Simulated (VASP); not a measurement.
# SrMg (Fm-3m) in VASP: further runs

SrMg is run at these levels: r2SCAN; tasks: single point, relaxation of cell and atoms.

Everything below comes from runs of VASP 6.6.1. Logs are shortened: lines on timing, memory, paths and dates and some standing lists are left out, and cuts for length are marked.

## (1) The cell of the first run

The structure is cubic, space group Fm-3m (No. 225). Conventional cell: a = 7.038 Å, b = 7.038 Å, c = 7.038 Å, α = 90.00°, β = 90.00°, γ = 90.00°. Within 4.6 Å of Sr (site symmetry m-3m) lie 6 Mg at 3.52 Å. Mg (site symmetry m-3m) has 6 Sr at 3.52 Å within 4.6 Å.

## (2) Single point, r2SCAN

Input file POSCAR:

```
SrMg
1.0
    0.0000000000      3.5190707725      3.5190707725
    3.5190707725      0.0000000000      3.5190707725
    3.5190707725      3.5190707725      0.0000000000
Sr Mg
1 1
Direct
    0.5000000000      0.5000000000      0.5000000000
    0.0000000000      0.0000000000      0.0000000000
```

Input file INCAR.step1:

```
ALGO = Normal
EDIFF = 1E-5
ENCUT = 660
GGA = PE
GGA_COMPAT = False
ISMEAR = -1
LASPH = True
LCHARG = False
LREAL = False
LWAVE = True
NBANDS = 13
NELM = 120
PREC = Accurate
SIGMA = 0.1
```

Input file INCAR.step2:

```
ALGO = Normal
EDIFF = 1E-6
ENCUT = 660
GGA_COMPAT = False
ISIF = 2
ISMEAR = -1
ISTART = 1
LASPH = True
LCHARG = False
LMIXTAU = True
LREAL = False
LWAVE = False
METAGGA = R2SCAN
NBANDS = 13
NELM = 120
PREC = Accurate
SIGMA = 0.1
```

Input file KPOINTS:

```
k-points
0
Gamma
  4 4 4
```

Potentials or basis: VASP PAW PBE potentials, release 64 (Sr_sv, Mg).

Run with:

```bash
$ cat potpaw_PBE.64/Sr_sv/POTCAR potpaw_PBE.64/Mg/POTCAR > POTCAR
$ cp INCAR.step1 INCAR
$ mpirun -np 1 vasp_std > vasp.out
$ cp INCAR.step2 INCAR
$ mpirun -np 1 vasp_std > vasp.out
```

OUTCAR:

```text
EDIFF = 1E-6
   ENCUT = 660
   ISIF = 2
   ISMEAR = -1
   ISTART = 1
   LASPH = True
   LREAL = False
   METAGGA = R2SCAN
   NELM = 120
   PREC = Accurate

 ion  position               nearest neighbor table
   1  0.500  0.500  0.500-   2 3.52   2 3.52   2 3.52   2 3.52   2 3.52   2 3.52
   2  0.000  0.000  0.000-   1 3.52   1 3.52   1 3.52   1 3.52   1 3.52   1 3.52

  LATTYP: Found a face centered cubic cell.
 ALAT       =     7.0381415450

  Lattice vectors:

 A1 = (   0.0000000000,   3.5190707725,   3.5190707725)
 A2 = (   3.5190707725,   0.0000000000,   3.5190707725)
 A3 = (   3.5190707725,   3.5190707725,   0.0000000000)

Analysis of symmetry for initial positions (statically):
=====================================================================
 Subroutine PRICEL returns:
 Original cell was already a primitive cell.

 Routine SETGRP: Setting up the symmetry group for a
 face centered cubic supercell.

 Subroutine GETGRP returns: Found 48 space group operations
 (whereof 48 operations were pure point group operations)
 out of a pool of 48 trial point group operations.

The static configuration has the point symmetry O_h .

Analysis of symmetry for dynamics (positions and initial velocities):
=====================================================================
 Subroutine PRICEL returns:
 Original cell was already a primitive cell.

 Routine SETGRP: Setting up the symmetry group for a
 face centered cubic supercell.

 Subroutine GETGRP returns: Found 48 space group operations
 (whereof 48 operations were pure point group operations)
 out of a pool of 48 trial point group operations.

The dynamic configuration has the point symmetry O_h .

 Subroutine INISYM returns: Found 48 space group operations
 (whereof 48 operations are pure point group operations),
 and found     1 'primitive' translations

----------------------------------------------------------------------------------------

                                     Primitive cell

  volume of cell :      87.1594

  direct lattice vectors                    reciprocal lattice vectors
     0.000000000  3.519070773  3.519070773    -0.142082962  0.142082962  0.142082962
     3.519070773  0.000000000  3.519070773     0.142082962 -0.142082962  0.142082962
     3.519070773  3.519070773  0.000000000     0.142082962  0.142082962 -0.142082962

  length of vectors
     4.976717613  4.976717613  4.976717613     0.246094910  0.246094910  0.246094910

  position of ions in fractional coordinates (direct lattice)
     0.500000000  0.500000000  0.500000000
     0.000000000  0.000000000  0.000000000

  ion indices of the primitive-cell ions
   primitive index   ion index
                 1           1
                 2           2

----------------------------------------------------------------------------------------

 KPOINTS: k-points

Automatic generation of k-mesh.
 Grid dimensions read from file:
 generate k-points for:    4    4    4

 Generating k-lattice:

  Cartesian coordinates                     Fractional coordinates (reciprocal lattice)
    -0.035520741  0.035520741  0.035520741     0.250000000  0.000000000  0.000000000
     0.035520741 -0.035520741  0.035520741     0.000000000  0.250000000  0.000000000
     0.035520741  0.035520741 -0.035520741     0.000000000  0.000000000  0.250000000

  Length of vectors
     0.061523727  0.061523727  0.061523727

  Shift w.r.t. Gamma in fractional coordinates (k-lattice)
     0.000000000  0.000000000  0.000000000

 Subroutine IBZKPT returns following result:
 ===========================================

 Found      8 irreducible k-points:

 Following reciprocal coordinates:
            Coordinates               Weight
  0.000000  0.000000  0.000000      1.000000
  0.250000  0.000000  0.000000      8.000000
  0.500000  0.000000  0.000000      4.000000
  0.250000  0.250000  0.000000      6.000000
  0.500000  0.250000  0.000000     24.000000
 -0.250000  0.250000  0.000000     12.000000
  0.500000  0.500000  0.000000      3.000000
 -0.250000  0.500000  0.250000      6.000000
   k-points           NKPTS =      8   k-points in BZ     NKDIM =      8   number of bands    NBANDS=     13
   number of dos      NEDOS =    301   number of ions     NIONS =      2
   total plane-waves  NPLWV =  74088
   dimension x,y,z NGX =    42 NGY =   42 NGZ =   42
   dimension x,y,z NGXF=    84 NGYF=   84 NGZF=   84
   ions per type =               1   1
   NGX,Y,Z   is equivalent  to a cutoff of  14.03, 14.03, 14.03 a.u.
   NGXF,Y,Z  is equivalent  to a cutoff of  28.06, 28.06, 28.06 a.u.
 SYSTEM =  unknown system
   PREC   = accura    normal or accurate (medium, high low for compatibility)
   ISTART =      1    job   : 0-new  1-cont  2-samecut
   ICHARG =      0    charge: 1-file 2-atom 10-const
   ISPIN  =      1    spin polarized calculation?
   LNONCOLLINEAR =      F non collinear calculations
   LSORBIT =      F    spin-orbit coupling
   LASPH  =      T    aspherical Exc in radial PAW
   ENCUT  =  660.0 eV  48.51 Ry    6.96 a.u.  10.42 10.42 10.42*2*pi/ulx,y,z
   NELM   =    120;   NELMIN=  2; NELMDL=  0     # of ELM steps
   EDIFF  = 0.1E-05   stopping-criterion for ELM
   LREAL  =      F    real-space projection
   EDIFFG = 0.1E-04   stopping-criterion for IOM
   NSW    =      0    number of steps for IOM
   IBRION =     -1    ionic relax: 0-MD 1-quasi-New 2-CG
   NFREE  =      0    steps in history (QN), initial steepest desc. (CG)
   ISIF   =      2    stress and relaxation
   ISYM   =      2    0-nonsym 1-usesym 2-fastsym
   POTIM  = 0.5000    time-step for ionic-motion
   TEBEG  =    0.0;   TEEND  =   0.0 temperature during run
   PSTRESS=    0.0 pullay stress
   NELECT =      12.0000    total number of electrons
   NUPDOWN=      -1.0000    fix difference up-down
   EMIN   =  10.00;   EMAX   =-10.00  energy-range for DOS
   EFERMI =   0.00;   METHOD = LEGACY
   ISMEAR =    -1;   SIGMA  =   0.10  broadening in eV -4-tet -1-fermi 0-gaus
   EFERMI_NEDOS =   21; number of points for ismear=-14 and -15
   IALGO  =     38    algorithm
   IMIX   =      4    mixing-type and parameters
     AMIX     =   0.40;   BMIX     =  1.00
     AMIX_MAG =   1.60;   BMIX_MAG =  1.00
  volume/ion in A,a.u.               =      43.58       294.09
  Fermi-wavevector in a.u.,A,eV,Ry     =   0.845338  1.597458  9.722682  0.714597
  Thomas-Fermi vector in A             =   1.960511
   LORBIT       =      0    0 simple, 1 ext, 2 COOP (PROOUT), +10 PAW based schemes
   METAGGA = R2SCAN    functional components
   LHFCALC =     F    Hartree Fock is set to
   AEXX    =    0.0000 exact exchange contribution
   IVDW    =     0    specifies the selected vdW correction
   LEPSILON=     F    determine dielectric tensor
   LRPA    =     F    only Hartree local field effects (RPA)
 non-spin polarized calculation
  energy-cutoff  :      660.00
  volume of cell :       87.16
 maximum number of plane-waves:      3383
 NGX is ok and might be reduce to    42
   NGX = 21   NGY = 21   NGZ = 21

 number of electron      12.0000000 magnetization

 Free energy of the ion-electron system (eV)
  ---------------------------------------------------
  ext. energy  EPLUGINS =         0.00000000
  ---------------------------------------------------
  free energy    TOTEN  =       -18.71812810 eV

  energy without entropy =      -18.64441449  energy(sigma->0) =      -18.68127129

 E-fermi :   1.2623     XC(G=0):  -7.8059

 val. band max:        0.8736805495   @ k =  -0.2500   0.2500   0.0000
 cond. band min:       1.2985710976   @ k =  -0.2500   0.2500   0.0000
 fundamental gap:      0.4248905481
 Fermi energy:         1.2622990819

 k-point     1 :       0.0000    0.0000    0.0000
  band No.  band energies     occupation
      1     -36.5829      2.00000
      2     -17.9289      2.00000
      3     -17.9289      2.00000
      4     -17.9289      2.00000
      5      -3.4518      2.00000
      6       3.4425      0.00000
      7       3.4425      0.00000
      8       3.4425      0.00000
      9       4.1733      0.00000
     10       4.1733      0.00000
     11       5.1616      0.00000
     12       5.1616      0.00000
     13       5.1616      0.00000

 k-point     2 :       0.2500    0.0000    0.0000
  band No.  band energies     occupation
      1     -36.5820      2.00000
      2     -17.9520      2.00000
      3     -17.9320      2.00000
      4     -17.9320      2.00000
      5      -2.7803      2.00000
      6       1.6184      0.05527
      7       2.8575      0.00000
      8       2.8575      0.00000
      9       4.2348      0.00000
     10       4.2348      0.00000
     11       4.8298      0.00000
     12       6.9209      0.00000
     13       6.9209      0.00000

 k-point     3 :       0.5000    0.0000    0.0000
  band No.  band energies     occupation
      1     -36.5811      2.00000
      2     -17.9749      2.00000
      3     -17.9352      2.00000
      4     -17.9352      2.00000
      5      -1.2321      2.00000
      6      -0.6021      2.00000
      7       2.3451      0.00004
      8       2.3451      0.00004
      9       5.4595      0.00000
     10       5.4595      0.00000
     11       5.4658      0.00000
     12       5.4795      0.00000
     13       6.6443      0.00000

 k-point     4 :       0.2500    0.2500    0.0000
  band No.  band energies     occupation
      1     -36.5817      2.00000
      2     -17.9506      2.00000
      3     -17.9373      2.00000
      4     -17.9373      2.00000
      5      -2.5925      2.00000
      6       1.7974      0.00945
      7       2.4641      0.00001
      8       3.0734      0.00000
      9       3.0734      0.00000
     10       4.5418      0.00000
     11       6.1196      0.00000
     12       6.1868      0.00000
     13       6.1868      0.00000

 k-point     5 :       0.5000    0.2500    0.0000
  band No.  band energies     occupation
      1     -36.5809      2.00000
      2     -17.9664      2.00000
      3     -17.9469      2.00000
      4     -17.9405      2.00000
      5      -1.3648      2.00000
      6       0.3676      1.99974
      7       1.4273      0.32231
      8       2.6329      0.00000
      9       3.6824      0.00000
     10       5.4068      0.00000
     11       5.5309      0.00000
     12       6.0276      0.00000
     13       6.5892      0.00000

 k-point     6 :      -0.2500    0.2500    0.0000
  band No.  band energies     occupation
      1     -36.5811      2.00000
      2     -17.9617      2.00000
      3     -17.9478      2.00000
      4     -17.9352      2.00000
      5      -1.7891      2.00000
      6       0.8737      1.95978
      7       1.2986      0.82060
      8       2.5280      0.00001
      9       4.5580      0.00000
     10       4.8664      0.00000
     11       5.5114      0.00000
     12       6.1423      0.00000
     13       7.0981      0.00000

 k-point     7 :       0.5000    0.5000    0.0000
  band No.  band energies     occupation
      1     -36.5806      2.00000
      2     -17.9707      2.00000
      3     -17.9457      2.00000
      4     -17.9457      2.00000
      5      -1.2195      2.00000
      6       0.4275      1.99953
      7       1.8428      0.00601
      8       3.0648      0.00000
      9       3.0648      0.00000
     10       4.3615      0.00000
     11       4.9912      0.00000
     12       5.9230      0.00000
     13       5.9230      0.00000

 k-point     8 :      -0.2500    0.5000    0.2500
  band No.  band energies     occupation
      1     -36.5806      2.00000
      2     -17.9582      2.00000
      3     -17.9582      2.00000
      4     -17.9464      2.00000
      5      -0.8745      2.00000
      6       0.8482      1.96870
      7       0.8482      1.96870
      8       1.5308      0.12767
      9       4.7563      0.00000
     10       4.9404      0.00000
     11       4.9404      0.00000
     12       5.9314      0.00000
     13       6.4284      0.00000

------------------------ aborting loop because EDIFF is reached ----------------------------------------

  FORCE on cell =-STRESS in cart. coord.  units (eV):
  Direction    XX          YY          ZZ          XY          YZ          ZX
  --------------------------------------------------------------------------------------
  -------------------------------------------------------------------------------------
  Total       -0.0006004     -0.0006004     -0.0006004      0.0000000      0.0000000      0.0000000
  in kB       -0.0110365     -0.0110365     -0.0110365      0.0000000      0.0000000      0.0000000
  external PRESSURE =      -0.0110365 kB  Pullay stress =       0.0000000 kB

 VOLUME and BASIS-vectors are now :
 -----------------------------------------------------------------------------
  energy-cutoff  :      660.00
  volume of cell :       87.16
      direct lattice vectors                 reciprocal lattice vectors
     0.000000000  3.519070773  3.519070773    -0.142082962  0.142082962  0.142082962
     3.519070773  0.000000000  3.519070773     0.142082962 -0.142082962  0.142082962
     3.519070773  3.519070773  0.000000000     0.142082962  0.142082962 -0.142082962

 POSITION                                       TOTAL-FORCE (eV/Angst)
 -----------------------------------------------------------------------------------
      3.51907      3.51907      3.51907        -0.000000      0.000000     -0.000000
      0.00000      0.00000      0.00000         0.000000     -0.000000      0.000000
 -----------------------------------------------------------------------------------
    total drift:                               -0.000000     -0.000000     -0.000000

  FREE ENERGIE OF THE ION-ELECTRON SYSTEM (eV)
  ---------------------------------------------------
  free  energy   TOTEN  =       -18.7181280968 eV

  energy  without entropy=      -18.6444144915  energy(sigma->0) =      -18.68127129
```

Wall time 2.1 min (1 thread of Intel Xeon 8259CL, shared host); peak memory 0.28 GiB.

Results:

```yaml
Free_energy: -18.7181 eV
Pressure: 0.0 GPa
Band_gap_on_the_k_mesh: zero (bands 6 and 7 overlap by 2.59 eV)
```

Caveat: the k points lie up to 0.39 Å⁻¹ apart, too coarse for converged energies and pressures of a metal; the PAW data sets were made with another functional, which shifts forces and pressure a little.

(Continued in part 2 of 2.)
